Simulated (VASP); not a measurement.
# Ta3O13 (a cell with a defect) in VASP: single point with PBEsol

Aim: the single point of Ta3O13 (a cell with a defect) with PBEsol.

Everything below comes from runs of VASP 6.6.1. Logs are shortened: lines on timing, memory, paths and dates and some standing lists are left out, and cuts for length are marked.

## 1. The cell of the first run

The cell holds a defect, 16 atoms: a = 7.921 Å, b = 7.921 Å, c = 3.960 Å, α = 90.00°, β = 90.00°, γ = 90.00°.

## 2. Single point, PBEsol

INCAR

```
SYSTEM = Ta3O13
ALGO = Normal
EDIFF = 1E-6
ENCUT = 520
GGA = PS
GGA_COMPAT = .FALSE.
ISIF = 2
ISMEAR = 1
LASPH = .TRUE.
LCHARG = .FALSE.
LREAL = .FALSE.
LWAVE = .FALSE.
NBANDS = 70
NELM = 120
PREC = Accurate
SIGMA = 0.05
```

KPOINTS

```
k-points
0
G
  2 2 4
  0 0 0
```

POSCAR

```
Ta3O13
1.0
    7.9206880000      0.0000000000      0.0000000000
    0.0000000000      7.9206880000      0.0000000000
    0.0000000000      0.0000000000      3.9603440000
O Ta
13 3
Direct
    0.2500000000      0.2500000000      0.5000000000
    0.0000000000      0.2500000000      0.5000000000
    0.2500000000      0.2500000000      0.0000000000
    0.2500000000      0.0000000000      0.5000000000
    0.0000000000      0.7500000000      0.5000000000
    0.2500000000      0.7500000000      0.0000000000
    0.2500000000      0.5000000000      0.5000000000
    0.5000000000      0.2500000000      0.5000000000
    0.7500000000      0.2500000000      0.0000000000
    0.7500000000      0.0000000000      0.5000000000
    0.5000000000      0.7500000000      0.5000000000
    0.7500000000      0.7500000000      0.0000000000
    0.7500000000      0.5000000000      0.5000000000
    0.2500000000      0.7500000000      0.5000000000
    0.7500000000      0.2500000000      0.5000000000
    0.7500000000      0.7500000000      0.5000000000
```

Potentials or basis: VASP PAW PBE potentials, release 64 (O, Ta_pv).

Started as:

```console
$ cat potpaw_PBE.64/O/POTCAR potpaw_PBE.64/Ta_pv/POTCAR > POTCAR
$ mpirun -np 1 vasp_std > vasp.out
```

OUTCAR:

```text
SYSTEM = Ta3O13
   EDIFF = 1E-6
   ENCUT = 520
   GGA = PS
   ISIF = 2
   ISMEAR = 1
   LASPH = .TRUE.
   LREAL = .FALSE.
   NELM = 120
   PREC = Accurate

 ion  position               nearest neighbor table
   1  0.250  0.250  0.500-
   2  0.000  0.250  0.500-  15 1.98
   3  0.250  0.250  0.000-
   4  0.250  0.000  0.500-  14 1.98
   5  0.000  0.750  0.500-  14 1.98  16 1.98
   6  0.250  0.750  0.000-  14 1.98  14 1.98
   7  0.250  0.500  0.500-  14 1.98
   8  0.500  0.250  0.500-  15 1.98
   9  0.750  0.250  0.000-  15 1.98  15 1.98
  10  0.750  0.000  0.500-  15 1.98  16 1.98
  11  0.500  0.750  0.500-  14 1.98  16 1.98
  12  0.750  0.750  0.000-  16 1.98  16 1.98
  13  0.750  0.500  0.500-  15 1.98  16 1.98
  14  0.250  0.750  0.500-   4 1.98   5 1.98   6 1.98   7 1.98  11 1.98   6 1.98
  15  0.750  0.250  0.500-   2 1.98   8 1.98   9 1.98  10 1.98  13 1.98   9 1.98
  16  0.750  0.750  0.500-   5 1.98  10 1.98  11 1.98  12 1.98  13 1.98  12 1.98

  LATTYP: Found a simple tetragonal cell.
 ALAT       =     7.9206880000
 C/A-ratio  =     0.5000000000

  Lattice vectors:

 A1 = (   7.9206880000,   0.0000000000,   0.0000000000)
 A2 = (   0.0000000000,   7.9206880000,   0.0000000000)
 A3 = (   0.0000000000,   0.0000000000,   3.9603440000)

Analysis of symmetry for initial positions (statically):
=====================================================================
 Subroutine PRICEL returns:
 Original cell was already a primitive cell.

 Routine SETGRP: Setting up the symmetry group for a
 simple tetragonal supercell.

 Subroutine GETGRP returns: Found 16 space group operations
 (whereof  4 operations were pure point group operations)
 out of a pool of 16 trial point group operations.

The static configuration has the point symmetry C_2v.
 The point group associated with its full space group is D_4h.

Analysis of symmetry for dynamics (positions and initial velocities):
=====================================================================
 Subroutine PRICEL returns:
 Original cell was already a primitive cell.

 Routine SETGRP: Setting up the symmetry group for a
 simple tetragonal supercell.

 Subroutine GETGRP returns: Found 16 space group operations
 (whereof  4 operations were pure point group operations)
 out of a pool of 16 trial point group operations.

The dynamic configuration has the point symmetry C_2v.
 The point group associated with its full space group is D_4h.

 Subroutine INISYM returns: Found 16 space group operations
 (whereof  4 operations are pure point group operations),
 and found     1 'primitive' translations

----------------------------------------------------------------------------------------

                                     Primitive cell

  volume of cell :     248.4613

  direct lattice vectors                    reciprocal lattice vectors
     7.920688000  0.000000000  0.000000000     0.126251659  0.000000000  0.000000000
     0.000000000  7.920688000  0.000000000     0.000000000  0.126251659  0.000000000
     0.000000000  0.000000000  3.960344000     0.000000000  0.000000000  0.252503318

  length of vectors
     7.920688000  7.920688000  3.960344000     0.126251659  0.126251659  0.252503318

  position of ions in fractional coordinates (direct lattice)
     0.250000000  0.250000000  0.500000000
     0.000000000  0.250000000  0.500000000
     0.250000000  0.250000000  0.000000000
     0.250000000  0.000000000  0.500000000
     0.000000000  0.750000000  0.500000000
     0.250000000  0.750000000  0.000000000
[... 8 lines left out ...]
     0.750000000  0.250000000  0.500000000
     0.750000000  0.750000000  0.500000000

  ion indices of the primitive-cell ions
   primitive index   ion index
                 1           1
                 2           2
                 3           3
                 4           4
                 5           5
                 6           6
[... 8 lines left out ...]
                15          15
                16          16

----------------------------------------------------------------------------------------

 KPOINTS: k-points

Automatic generation of k-mesh.
 Grid dimensions read from file:
 generate k-points for:    2    2    4

 Generating k-lattice:

  Cartesian coordinates                     Fractional coordinates (reciprocal lattice)
     0.063125829  0.000000000  0.000000000     0.500000000  0.000000000  0.000000000
     0.000000000  0.063125829  0.000000000     0.000000000  0.500000000  0.000000000
     0.000000000  0.000000000  0.063125829     0.000000000  0.000000000  0.250000000

  Length of vectors
     0.063125829  0.063125829  0.063125829

  Shift w.r.t. Gamma in fractional coordinates (k-lattice)
     0.000000000  0.000000000  0.000000000

 Subroutine IBZKPT returns following result:
 ===========================================

 Found      9 irreducible k-points:

 Following reciprocal coordinates:
            Coordinates               Weight
  0.000000  0.000000  0.000000      1.000000
  0.500000  0.000000  0.000000      2.000000
  0.500000  0.500000  0.000000      1.000000
  0.000000  0.000000  0.250000      2.000000
  0.500000  0.000000  0.250000      4.000000
  0.500000  0.500000  0.250000      2.000000
  0.000000  0.000000  0.500000      1.000000
  0.500000  0.000000  0.500000      2.000000
  0.500000  0.500000  0.500000      1.000000
   k-points           NKPTS =      9   k-points in BZ     NKDIM =      9   number of bands    NBANDS=     70
   number of dos      NEDOS =    301   number of ions     NIONS =     16
   total plane-waves  NPLWV = 108000
   dimension x,y,z NGX =    60 NGY =   60 NGZ =   30
   dimension x,y,z NGXF=   120 NGYF=  120 NGZF=   60
   ions per type =              13   3
   NGX,Y,Z   is equivalent  to a cutoff of  12.59, 12.59, 12.59 a.u.
   NGXF,Y,Z  is equivalent  to a cutoff of  25.19, 25.19, 25.19 a.u.
 SYSTEM =  Ta3O13
   PREC   = accura    normal or accurate (medium, high low for compatibility)
   ISTART =      0    job   : 0-new  1-cont  2-samecut
   ICHARG =      2    charge: 1-file 2-atom 10-const
   ISPIN  =      1    spin polarized calculation?
   LNONCOLLINEAR =      F non collinear calculations
   LSORBIT =      F    spin-orbit coupling
   LASPH  =      T    aspherical Exc in radial PAW
   ENCUT  =  520.0 eV  38.22 Ry    6.18 a.u.  14.73 14.73  7.36*2*pi/ulx,y,z
   NELM   =    120;   NELMIN=  2; NELMDL= -5     # of ELM steps
   EDIFF  = 0.1E-05   stopping-criterion for ELM
   LREAL  =      F    real-space projection
   EDIFFG = 0.1E-04   stopping-criterion for IOM
   NSW    =      0    number of steps for IOM
   IBRION =     -1    ionic relax: 0-MD 1-quasi-New 2-CG
   NFREE  =      0    steps in history (QN), initial steepest desc. (CG)
   ISIF   =      2    stress and relaxation
   ISYM   =      2    0-nonsym 1-usesym 2-fastsym
   POTIM  = 0.5000    time-step for ionic-motion
   TEBEG  =    0.0;   TEEND  =   0.0 temperature during run
   PSTRESS=    0.0 pullay stress
   NELECT =     111.0000    total number of electrons
   NUPDOWN=      -1.0000    fix difference up-down
   EMIN   =  10.00;   EMAX   =-10.00  energy-range for DOS
   EFERMI =   0.00;   METHOD = LEGACY
   ISMEAR =     1;   SIGMA  =   0.05  broadening in eV -4-tet -1-fermi 0-gaus
   EFERMI_NEDOS =   21; number of points for ismear=-14 and -15
   IALGO  =     38    algorithm
   IMIX   =      4    mixing-type and parameters
     AMIX     =   0.40;   BMIX     =  1.00
     AMIX_MAG =   1.60;   BMIX_MAG =  1.00
  volume/ion in A,a.u.               =      15.53       104.79
  Fermi-wavevector in a.u.,A,eV,Ry     =   1.251496  2.364985 21.310031  1.566243
  Thomas-Fermi vector in A             =   2.385441
   LORBIT       =      0    0 simple, 1 ext, 2 COOP (PROOUT), +10 PAW based schemes
   GGA     = PS    functional components
   LHFCALC =     F    Hartree Fock is set to
   AEXX    =    0.0000 exact exchange contribution
   IVDW    =     0    specifies the selected vdW correction
   LEPSILON=     F    determine dielectric tensor
   LRPA    =     F    only Hartree local field effects (RPA)
 non-spin polarized calculation
 Methfessel and Paxton  Order N= 1 SIGMA  =   0.05
  energy-cutoff  :      520.00
  volume of cell :      248.46
 maximum number of plane-waves:      6752
 NGX is ok and might be reduce to    60
   NGX = 29   NGY = 29   NGZ = 15

 number of electron     110.9999939 magnetization

 Free energy of the ion-electron system (eV)
  ---------------------------------------------------
  ext. energy  EPLUGINS =         0.00000000
  ---------------------------------------------------
  free energy    TOTEN  =      -120.19318115 eV

  energy without entropy =     -120.19189373  energy(sigma->0) =     -120.19275201

 E-fermi :  -1.7962     XC(G=0):  -9.0054

 val. band max:       -1.8002574683   @ k =   0.5000   0.0000   0.5000
 cond. band min:      -1.7800351181   @ k =   0.5000   0.0000   0.0000
 fundamental gap:      0.0202223502
 Fermi energy:        -1.7962270498

 k-point     1 :       0.0000    0.0000    0.0000
  band No.  band energies     occupation
      1     -35.4912      2.00000
      2     -35.4912      2.00000
      3     -35.4590      2.00000
      4     -35.4590      2.00000
      5     -35.3601      2.00000
      6     -35.3601      2.00000
[... 59 lines left out ...]
     66       2.6631      0.00000
     67       3.8240      0.00000

 k-point     2 :       0.5000    0.0000    0.0000
  band No.  band energies     occupation
      1     -35.4911      2.00000
      2     -35.4911      2.00000
      3     -35.4591      2.00000
      4     -35.4134      2.00000
      5     -35.4066      2.00000
      6     -35.3601      2.00000
[... 59 lines left out ...]
     66       2.6626      0.00000
     67       2.7244      0.00000

 k-point     3 :       0.5000    0.5000    0.0000
  band No.  band energies     occupation
      1     -35.4913      2.00000
      2     -35.4909      2.00000
      3     -35.4134      2.00000
      4     -35.4134      2.00000
      5     -35.4068      2.00000
      6     -35.4064      2.00000
[... 59 lines left out ...]
     66       2.6981      0.00000
     67       2.7416      0.00000

 k-point     4 :       0.0000    0.0000    0.2500
  band No.  band energies     occupation
      1     -35.4893      2.00000
      2     -35.4893      2.00000
      3     -35.4571      2.00000
      4     -35.4571      2.00000
      5     -35.4068      2.00000
      6     -35.4063      2.00000
[... 59 lines left out ...]
     66       3.5194      0.00000
     67       3.8427      0.00000

 k-point     5 :       0.5000    0.0000    0.2500
  band No.  band energies     occupation
      1     -35.4892      2.00000
      2     -35.4892      2.00000
      3     -35.4571      2.00000
      4     -35.4115      2.00000
      5     -35.4066      2.00000
      6     -35.4064      2.00000
[... 59 lines left out ...]
     66       3.5191      0.00000
     67       3.5256      0.00000

 k-point     6 :       0.5000    0.5000    0.2500
  band No.  band energies     occupation
      1     -35.4894      2.00000
      2     -35.4890      2.00000
      3     -35.4115      2.00000
      4     -35.4115      2.00000
      5     -35.4064      2.00000
      6     -35.4064      2.00000
[... 59 lines left out ...]
     66       3.5080      0.00000
     67       3.5480      0.00000

 k-point     7 :       0.0000    0.0000    0.5000
  band No.  band energies     occupation
      1     -35.4874      2.00000
      2     -35.4874      2.00000
      3     -35.4557      2.00000
      4     -35.4553      2.00000
      5     -35.4551      2.00000
      6     -35.4551      2.00000
[... 59 lines left out ...]
     66       4.5096      0.00000
     67       4.5096      0.00000

 k-point     8 :       0.5000    0.0000    0.5000
  band No.  band energies     occupation
      1     -35.4873      2.00000
      2     -35.4873      2.00000
      3     -35.4555      2.00000
      4     -35.4553      2.00000
      5     -35.4551      2.00000
      6     -35.4358      2.00000
[... 59 lines left out ...]
     66       4.4722      0.00000
     67       4.4836      0.00000

 k-point     9 :       0.5000    0.5000    0.5000
  band No.  band energies     occupation
      1     -35.4875      2.00000
      2     -35.4871      2.00000
      3     -35.4553      2.00000
      4     -35.4553      2.00000
      5     -35.4360      2.00000
      6     -35.4096      2.00000
[... 59 lines left out ...]
     66       4.4715      0.00000
     67       4.4828      0.00000
 [bands above 67 left out]

------------------------ aborting loop because EDIFF is reached ----------------------------------------

  FORCE on cell =-STRESS in cart. coord.  units (eV):
  Direction    XX          YY          ZZ          XY          YZ          ZX
  --------------------------------------------------------------------------------------
  -------------------------------------------------------------------------------------
  Total      -12.0061864    -12.0061864    -11.5003555      0.0000000     -0.0000000     -0.0000000
  in kB      -77.4206725    -77.4206725    -74.1588735      0.0000000     -0.0000000     -0.0000000
  external PRESSURE =     -76.3334062 kB  Pullay stress =       0.0000000 kB

 VOLUME and BASIS-vectors are now :
 -----------------------------------------------------------------------------
  energy-cutoff  :      520.00
  volume of cell :      248.46
      direct lattice vectors                 reciprocal lattice vectors
     7.920688000  0.000000000  0.000000000     0.126251659  0.000000000  0.000000000
     0.000000000  7.920688000  0.000000000     0.000000000  0.126251659  0.000000000
     0.000000000  0.000000000  3.960344000     0.000000000  0.000000000  0.252503318

 POSITION                                       TOTAL-FORCE (eV/Angst)
 -----------------------------------------------------------------------------------
      1.98017      1.98017      1.98017        -0.000000     -0.000000     -0.000000
      0.00000      1.98017      1.98017         0.329469     -0.000000     -0.000000
      1.98017      1.98017      0.00000        -0.000000      0.000000     -0.000000
      1.98017      0.00000      1.98017         0.000000      0.329469      0.000000
      0.00000      5.94052      1.98017         0.091432      0.000000      0.000000
      1.98017      5.94052      0.00000         0.000000      0.000000     -0.000000
[... 8 lines left out ...]
      5.94052      1.98017      1.98017        -0.000000     -0.000000      0.000000
      5.94052      5.94052      1.98017        -0.000000      0.000000     -0.000000
 -----------------------------------------------------------------------------------
    total drift:                                0.000000     -0.000000     -0.000000

  FREE ENERGIE OF THE ION-ELECTRON SYSTEM (eV)
  ---------------------------------------------------
  free  energy   TOTEN  =      -120.1931811475 eV

  energy  without entropy=     -120.1918937320  energy(sigma->0) =     -120.19275201
```

Wall time 15 min (1 thread of Intel Xeon 8259CL, shared host); peak memory 0.38 GiB.

Results:

| Quantity | Value |
| --- | --- |
| Free energy | -120.1932 eV |
| Pressure | -7.6 GPa |
| Largest force | 0.329 eV/Å |
| Band gap on the k mesh | zero (an odd number of electrons rules out a gap without spin polarisation) |

Forces in eV/Å, atoms in the order of the input:
```
O    0.000  0.000  0.000
O    0.329  0.000  0.000
O    0.000  0.000  0.000
O    0.000  0.329  0.000
O    0.091  0.000  0.000
O    0.000  0.000  0.000
O    0.000 -0.329  0.000
O   -0.329  0.000  0.000
O    0.000  0.000  0.000
O    0.000  0.091  0.000
O   -0.091  0.000  0.000
O    0.000  0.000  0.000
O    0.000 -0.091  0.000
Ta   0.000  0.000  0.000
Ta   0.000  0.000  0.000
Ta   0.000  0.000  0.000
```

Caveat: the k points lie up to 0.40 Å⁻¹ apart, too coarse for converged energies and pressures of a metal; the PAW data sets were made with another functional, which shifts forces and pressure a little; spin-orbit coupling is left out, which moves the levels of the heavy elements; an odd number of electrons without spin polarisation forces a metal; a magnetic or distorted state may lie lower.

The gap in the log of VASP goes by the Fermi energy; the results here count the filled bands.